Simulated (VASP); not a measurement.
Input of a VASP 6.6.1 run:

The input INCAR:

```
SYSTEM = AlMo
ALGO = Fast
EDIFF = 1E-7
ENCUT = 520
GGA = PS
ISIF = 2
ISMEAR = 0
LASPH = .TRUE.
LCHARG = .FALSE.
LREAL = .FALSE.
LWAVE = .FALSE.
NBANDS = 54
NELM = 100
PREC = Accurate
SIGMA = 0.1
```

Contents of KPOINTS:

```
k-points
0
G
  12 12 2
  0 0 0
```

The input POSCAR:

```
AlMo
1.0
    2.8007013598     -0.0000035669     -0.0044698666
   -0.0000035669      2.8007013598     -0.0044698666
   14.0309614783     14.0309614783     19.8213368406
Mo Al
5 5
Direct
    0.3765943392      0.3765943392      0.0241274222
    0.3665881627      0.3665881627      0.1259751415
    0.3841914519      0.3841914519      0.2222173589
    0.4017947410      0.4017947410      0.3184595763
    0.3917885645      0.3917885645      0.4203072956
    0.4117123841      0.4117123841      0.5163319459
    0.3928134009      0.3928134009      0.6204157154
    0.3841914519      0.3841914519      0.7222173589
    0.3755695029      0.3755695029      0.8240190024
    0.3566705196      0.3566705196      0.9281027719
```

Potentials or basis: VASP PAW PBE potentials, release 64 (Mo_sv, Al).

Run with:

```bash
$ cat potpaw_PBE.64/Mo_sv/POTCAR potpaw_PBE.64/Al/POTCAR > POTCAR
$ mpirun -np 1 vasp_std > vasp.out
```

Problem. Predict the band gap on the k mesh.

Solution. None (metal or under the smearing width).

Problem. Predict the pressure.

Solution. 1.1 GPa.

Problem. Predict the largest force.

Solution. 0.010 eV/Å.

Forces on the atoms (eV/Å):
```
Mo   0.003  0.003 -0.009
Mo  -0.001 -0.001 -0.010
Mo   0.000  0.000  0.000
Mo   0.001  0.001  0.010
Mo  -0.003 -0.003  0.009
Al   0.000  0.000  0.010
Al   0.000  0.000 -0.003
Al   0.000  0.000  0.000
Al   0.000  0.000  0.003
Al   0.000  0.000 -0.010
```

Caveat: the PAW data sets were made with another functional, which shifts forces and pressure a little.

The PBEsol single point behind this (10 atoms in its input) took 19 min (wall time) on one MPI rank of AMD EPYC 9R45 (Zen 5). The host was shared, so the time is rough.
